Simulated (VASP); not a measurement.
# YbZnPb (P6_3mc) in VASP: single point with PBEsol

Aim: the single point of YbZnPb with PBEsol.

Program: VASP 6.6.1. These are calculated values, not measurements. Logs are shortened: lines on timing, memory, paths and dates and some standing lists are left out, and cuts for length are marked.

### Step 1. The cell of the first run

The structure is hexagonal, space group P6_3mc (No. 186). Conventional cell: a = 4.756 Å, b = 4.756 Å, c = 7.578 Å, α = 90.00°, β = 90.00°, γ = 120.00°. Yb (site symmetry 3m) has 6 Zn at 3.08 to 3.64 Å and 6 Pb at 3.20 to 3.49 Å and 2 Yb at 3.79 Å within 4.1 Å. Within 3.8 Å of Zn (site symmetry 3m) lie 4 Pb at 2.85 to 3.03 Å and 6 Yb at 3.08 to 3.64 Å. Within 3.8 Å of Pb (site symmetry 3m) lie 4 Zn at 2.85 to 3.03 Å and 6 Yb at 3.20 to 3.49 Å.

### Step 2. Single point, PBEsol

Contents of INCAR:

```
PREC = Accurate
ENCUT = 690
EDIFF = 1E-6
ISMEAR = 1
SIGMA = 0.05
LREAL = False
LASPH = True
NELM = 300
ALGO = All
ISIF = 2
LWAVE = False
LCHARG = False
GGA = PS
NBANDS = 59
GGA_COMPAT = False
LMAXMIX = 6
ISEARCH = 1
KPAR = 4
```

Contents of KPOINTS:

```
regular mesh
0
Gamma
  6 6 3
```

Contents of POSCAR:

```
YbZnPb
1.0
    4.7557198600      0.0000000000      0.0000000000
   -2.3778599300      4.1185742100      0.0000000000
    0.0000000000      0.0000000000      7.5782400000
Yb Zn Pb
2 2 2
Direct
    0.0000000000      0.0000000000      0.7576620000
    0.0000000000      0.0000000000      0.2576620000
    0.6666666667      0.3333333333      0.9414740000
    0.3333333333      0.6666666667      0.4414740000
    0.6666666667      0.3333333333      0.5418640000
    0.3333333333      0.6666666667      0.0418640000
```

Potentials or basis: VASP PAW PBE potentials, release 64 (Yb, Zn, Pb_d).

Command:

```console
$ cat potpaw_PBE.64/Yb/POTCAR potpaw_PBE.64/Zn/POTCAR potpaw_PBE.64/Pb_d/POTCAR > POTCAR
$ mpirun -np 4 vasp_std > vasp.out
```

OUTCAR:

```text
PREC = Accurate
   ENCUT = 690
   EDIFF = 1E-6
   ISMEAR = 1
   LREAL = False
   LASPH = True
   NELM = 300
   ISIF = 2
   GGA = PS

 ion  position               nearest neighbor table
   1  0.000  0.000  0.758-   3 3.08   3 3.08   3 3.08   5 3.20   5 3.20   5 3.20   6 3.49   6 3.49
                             6 3.49   2 3.79   2 3.79
   2  0.000  0.000  0.258-   4 3.08   4 3.08   4 3.08   6 3.20   6 3.20   6 3.20   5 3.49   5 3.49
                             5 3.49   1 3.79   1 3.79
   3  0.667  0.333  0.941-   6 2.85   6 2.85   6 2.85   5 3.03   1 3.08   1 3.08   1 3.08
   4  0.333  0.667  0.441-   5 2.85   5 2.85   5 2.85   6 3.03   2 3.08   2 3.08   2 3.08
   5  0.667  0.333  0.542-   4 2.85   4 2.85   4 2.85   3 3.03   1 3.20   1 3.20   1 3.20   2 3.49
                             2 3.49   2 3.49
   6  0.333  0.667  0.042-   3 2.85   3 2.85   3 2.85   4 3.03   2 3.20   2 3.20   2 3.20   1 3.49
                             1 3.49   1 3.49

  LATTYP: Found a hexagonal cell.
 ALAT       =     4.7557198600
 C/A-ratio  =     1.5935000848

  Lattice vectors:

 A1 = (   4.7557198600,   0.0000000000,   0.0000000000)
 A2 = (  -2.3778599300,   4.1185742100,   0.0000000000)
 A3 = (   0.0000000000,   0.0000000000,   7.5782400000)

Analysis of symmetry for initial positions (statically):
=====================================================================
 Subroutine PRICEL returns:
 Original cell was already a primitive cell.

 Routine SETGRP: Setting up the symmetry group for a
 hexagonal supercell.

 Subroutine GETGRP returns: Found 12 space group operations
 (whereof  6 operations were pure point group operations)
 out of a pool of 24 trial point group operations.

The static configuration has the point symmetry C_3v.
 The point group associated with its full space group is C_6v.

Analysis of symmetry for dynamics (positions and initial velocities):
=====================================================================
 Subroutine PRICEL returns:
 Original cell was already a primitive cell.

 Routine SETGRP: Setting up the symmetry group for a
 hexagonal supercell.

 Subroutine GETGRP returns: Found 12 space group operations
 (whereof  6 operations were pure point group operations)
 out of a pool of 24 trial point group operations.

The dynamic configuration has the point symmetry C_3v.
 The point group associated with its full space group is C_6v.

 Subroutine INISYM returns: Found 12 space group operations
 (whereof  6 operations are pure point group operations),
 and found     1 'primitive' translations

----------------------------------------------------------------------------------------

                                     Primitive cell

  volume of cell :     148.4334

  direct lattice vectors                    reciprocal lattice vectors
     4.755719860  0.000000000  0.000000000     0.210273109  0.121401236  0.000000000
    -2.377859930  4.118574210  0.000000000     0.000000000  0.242802472  0.000000000
     0.000000000  0.000000000  7.578240000     0.000000000  0.000000000  0.131956760

  length of vectors
     4.755719860  4.755719858  7.578240000     0.242802472  0.242802472  0.131956760

  position of ions in fractional coordinates (direct lattice)
     0.000000000  0.000000000  0.757662000
     0.000000000  0.000000000  0.257662000
     0.666666667  0.333333333  0.941474000
     0.333333333  0.666666667  0.441474000
     0.666666667  0.333333333  0.541864000
     0.333333333  0.666666667  0.041864000

  ion indices of the primitive-cell ions
   primitive index   ion index
                 1           1
                 2           2
                 3           3
                 4           4
                 5           5
                 6           6

----------------------------------------------------------------------------------------

 KPOINTS: regular mesh

Automatic generation of k-mesh.
 Grid dimensions read from file:
 generate k-points for:    6    6    3

 Generating k-lattice:

  Cartesian coordinates                     Fractional coordinates (reciprocal lattice)
     0.035045518  0.020233539  0.000000000     0.166666667  0.000000000  0.000000000
     0.000000000  0.040467079  0.000000000     0.000000000  0.166666667  0.000000000
     0.000000000  0.000000000  0.043985587     0.000000000  0.000000000  0.333333333

  Length of vectors
     0.040467079  0.040467079  0.043985587

  Shift w.r.t. Gamma in fractional coordinates (k-lattice)
     0.000000000  0.000000000  0.000000000

 Subroutine IBZKPT returns following result:
 ===========================================

 Found     14 irreducible k-points:

 Following reciprocal coordinates:
            Coordinates               Weight
  0.000000  0.000000  0.000000      1.000000
  0.166667  0.000000  0.000000      6.000000
  0.333333 -0.000000  0.000000      6.000000
  0.500000  0.000000  0.000000      3.000000
  0.166667  0.166667  0.000000      6.000000
  0.333333  0.166667  0.000000     12.000000
  0.333333  0.333333  0.000000      2.000000
  0.000000  0.000000  0.333333      2.000000
  0.166667  0.000000  0.333333     12.000000
  0.333333 -0.000000  0.333333     12.000000
  0.500000  0.000000  0.333333      6.000000
  0.166667  0.166667  0.333333     12.000000
  0.333333  0.166667  0.333333     24.000000
  0.333333  0.333333  0.333333      4.000000
   k-points           NKPTS =     14   k-points in BZ     NKDIM =     14   number of bands    NBANDS=     59
   number of dos      NEDOS =    301   number of ions     NIONS =      6
   total plane-waves  NPLWV = 123480
   dimension x,y,z NGX =    42 NGY =   42 NGZ =   70
   dimension x,y,z NGXF=    84 NGYF=   84 NGZF=  140
   ions per type =               2   2   2
   NGX,Y,Z   is equivalent  to a cutoff of  14.68, 14.68, 15.36 a.u.
   NGXF,Y,Z  is equivalent  to a cutoff of  29.36, 29.36, 30.71 a.u.
 SYSTEM =  unknown system
   PREC   = accura    normal or accurate (medium, high low for compatibility)
   ISTART =      0    job   : 0-new  1-cont  2-samecut
   ICHARG =      2    charge: 1-file 2-atom 10-const
   ISPIN  =      1    spin polarized calculation?
   LNONCOLLINEAR =      F non collinear calculations
   LSORBIT =      F    spin-orbit coupling
   LASPH  =      T    aspherical Exc in radial PAW
   ENCUT  =  690.0 eV  50.71 Ry    7.12 a.u.  10.19 10.19 16.23*2*pi/ulx,y,z
   NELM   =    300;   NELMIN=  2; NELMDL= -5     # of ELM steps
   EDIFF  = 0.1E-05   stopping-criterion for ELM
   LREAL  =      F    real-space projection
   EDIFFG = 0.1E-04   stopping-criterion for IOM
   NSW    =      0    number of steps for IOM
[... 5 lines left out ...]
   TEBEG  =    0.0;   TEEND  =   0.0 temperature during run
   PSTRESS=    0.0 pullay stress
   NELECT =     100.0000    total number of electrons
   NUPDOWN=      -1.0000    fix difference up-down
   EMIN   =  10.00;   EMAX   =-10.00  energy-range for DOS
   EFERMI =   0.00;   METHOD = LEGACY
   ISMEAR =     1;   SIGMA  =   0.05  broadening in eV -4-tet -1-fermi 0-gaus
   EFERMI_NEDOS =   21; number of points for ismear=-14 and -15
   IALGO  =     58    algorithm
   IMIX   =      4    mixing-type and parameters
     AMIX     =   0.40;   BMIX     =  1.00
     AMIX_MAG =   1.60;   BMIX_MAG =  1.00
  volume/ion in A,a.u.               =      24.74       166.95
  Fermi-wavevector in a.u.,A,eV,Ry     =   1.435151  2.712043 28.023362  2.059659
  Thomas-Fermi vector in A             =   2.554481
   LORBIT       =      0    0 simple, 1 ext, 2 COOP (PROOUT), +10 PAW based schemes
   GGA     = PS    functional components
   LHFCALC =     F    Hartree Fock is set to
   AEXX    =    0.0000 exact exchange contribution
   IVDW    =     0    specifies the selected vdW correction
   LEPSILON=     F    determine dielectric tensor
   LRPA    =     F    only Hartree local field effects (RPA)
 non-spin polarized calculation
 Methfessel and Paxton  Order N= 1 SIGMA  =   0.05
  energy-cutoff  :      690.00
  volume of cell :      148.43
 maximum number of plane-waves:      6128
 NGX is ok and might be reduce to    42
   NGX = 21   NGY = 21   NGZ = 33

 number of electron     100.0000018 magnetization

 Free energy of the ion-electron system (eV)
  ---------------------------------------------------
  ext. energy  EPLUGINS =         0.00000000
  ---------------------------------------------------
  free energy    TOTEN  =       -21.20895337 eV

  energy without entropy =      -21.20814513  energy(sigma->0) =      -21.20868396

 E-fermi :   4.3153     XC(G=0): -10.6702

 val. band max:        4.2876191328   @ k =   0.1667   0.0000   0.0000
 cond. band min:       4.3292142826   @ k =   0.3333  -0.0000   0.3333
 fundamental gap:      0.0415951498
 Fermi energy:         4.3152986180

 k-point     1 :       0.0000    0.0000    0.0000
  band No.  band energies     occupation
      1     -47.3035      2.00000
      2     -47.2993      2.00000
      3     -19.7618      2.00000
      4     -19.6823      2.00000
      5     -19.6823      2.00000
      6     -19.6653      2.00000
[... 51 lines left out ...]
     58       7.8687      0.00000
     59       7.9590      0.00000

 k-point     2 :       0.1667    0.0000    0.0000
  band No.  band energies     occupation
      1     -47.3034      2.00000
      2     -47.2992      2.00000
      3     -19.7602      2.00000
      4     -19.6886      2.00000
      5     -19.6833      2.00000
      6     -19.6701      2.00000
[... 51 lines left out ...]
     58       7.8262      0.00000
     59       7.9270      0.00000

 k-point     3 :       0.3333   -0.0000    0.0000
  band No.  band energies     occupation
      1     -47.3033      2.00000
      2     -47.2991      2.00000
      3     -19.7569      2.00000
      4     -19.7011      2.00000
      5     -19.6854      2.00000
      6     -19.6798      2.00000
[... 618 lines left out ...]
      5     -19.6884      2.00000
      6     -19.6854      2.00000
[... 51 lines left out ...]
     58       7.9590      0.00000
     59       8.8487      0.00000

 k-point    14 :       0.3333    0.3333    0.3333
  band No.  band energies     occupation
      1     -47.3021      2.00000
      2     -47.3001      2.00000
      3     -19.7168      2.00000
      4     -19.6943      2.00000
      5     -19.6943      2.00000
      6     -19.6842      2.00000
[... 51 lines left out ...]
     58       8.2298      0.00000
     59       9.0674      0.00000

------------------------ aborting loop because EDIFF is reached ----------------------------------------

  FORCE on cell =-STRESS in cart. coord.  units (eV):
  Direction    XX          YY          ZZ          XY          YZ          ZX
  --------------------------------------------------------------------------------------
  -------------------------------------------------------------------------------------
  Total       -2.2491336     -2.2491336     -2.3923116      0.0000000      0.0000000     -0.0000000
  in kB      -24.2769611    -24.2769611    -25.8224128      0.0000000      0.0000000     -0.0000000
  external PRESSURE =     -24.7921117 kB  Pullay stress =       0.0000000 kB

 VOLUME and BASIS-vectors are now :
 -----------------------------------------------------------------------------
  energy-cutoff  :      690.00
  volume of cell :      148.43
      direct lattice vectors                 reciprocal lattice vectors
     4.755719860  0.000000000  0.000000000     0.210273109  0.121401236  0.000000000
    -2.377859930  4.118574210  0.000000000     0.000000000  0.242802472  0.000000000
     0.000000000  0.000000000  7.578240000     0.000000000  0.000000000  0.131956760

 POSITION                                       TOTAL-FORCE (eV/Angst)
 -----------------------------------------------------------------------------------
      0.00000      0.00000      5.74174        -0.000000     -0.000000      0.101561
      0.00000      0.00000      1.95262        -0.000000      0.000000      0.101561
      2.37786      1.37286      7.13472        -0.000000      0.000000      0.101593
     -0.00000      2.74572      3.34560         0.000000     -0.000000      0.101593
      2.37786      1.37286      4.10638         0.000000      0.000000     -0.203154
     -0.00000      2.74572      0.31726        -0.000000      0.000000     -0.203154
 -----------------------------------------------------------------------------------
    total drift:                                0.000000      0.000000      0.001747

  FREE ENERGIE OF THE ION-ELECTRON SYSTEM (eV)
  ---------------------------------------------------
  free  energy   TOTEN  =       -21.2089533711 eV

  energy  without entropy=      -21.2081457094  energy(sigma->0) =      -21.20868415
```

Run time: 7.4 min. Hardware: 4 MPI ranks of Intel Xeon Platinum 8259CL at 2.50GHz (Skylake/Cascade Lake), shared host; peak memory 0.62 GiB.

Results:

* Free energy: -21.2090 eV
* Pressure: -2.5 GPa
* Largest force: 0.203 eV/Å
* Band gap on the k mesh: zero (bands 50 and 51 overlap by 0.48 eV)

Forces on the atoms (eV/Å):
```
Yb   0.000  0.000  0.102
Yb   0.000  0.000  0.102
Zn   0.000  0.000  0.102
Zn   0.000  0.000  0.102
Pb   0.000  0.000 -0.203
Pb   0.000  0.000 -0.203
```

Caveat: the PAW data sets were made with another functional, which shifts forces and pressure a little; spin-orbit coupling is left out, which moves the levels of the heavy elements. Spin polarisation is off, so any magnetic state and its effect on volume and gap are missing.

The gap in the log of VASP goes by the Fermi energy; the results here count the filled bands.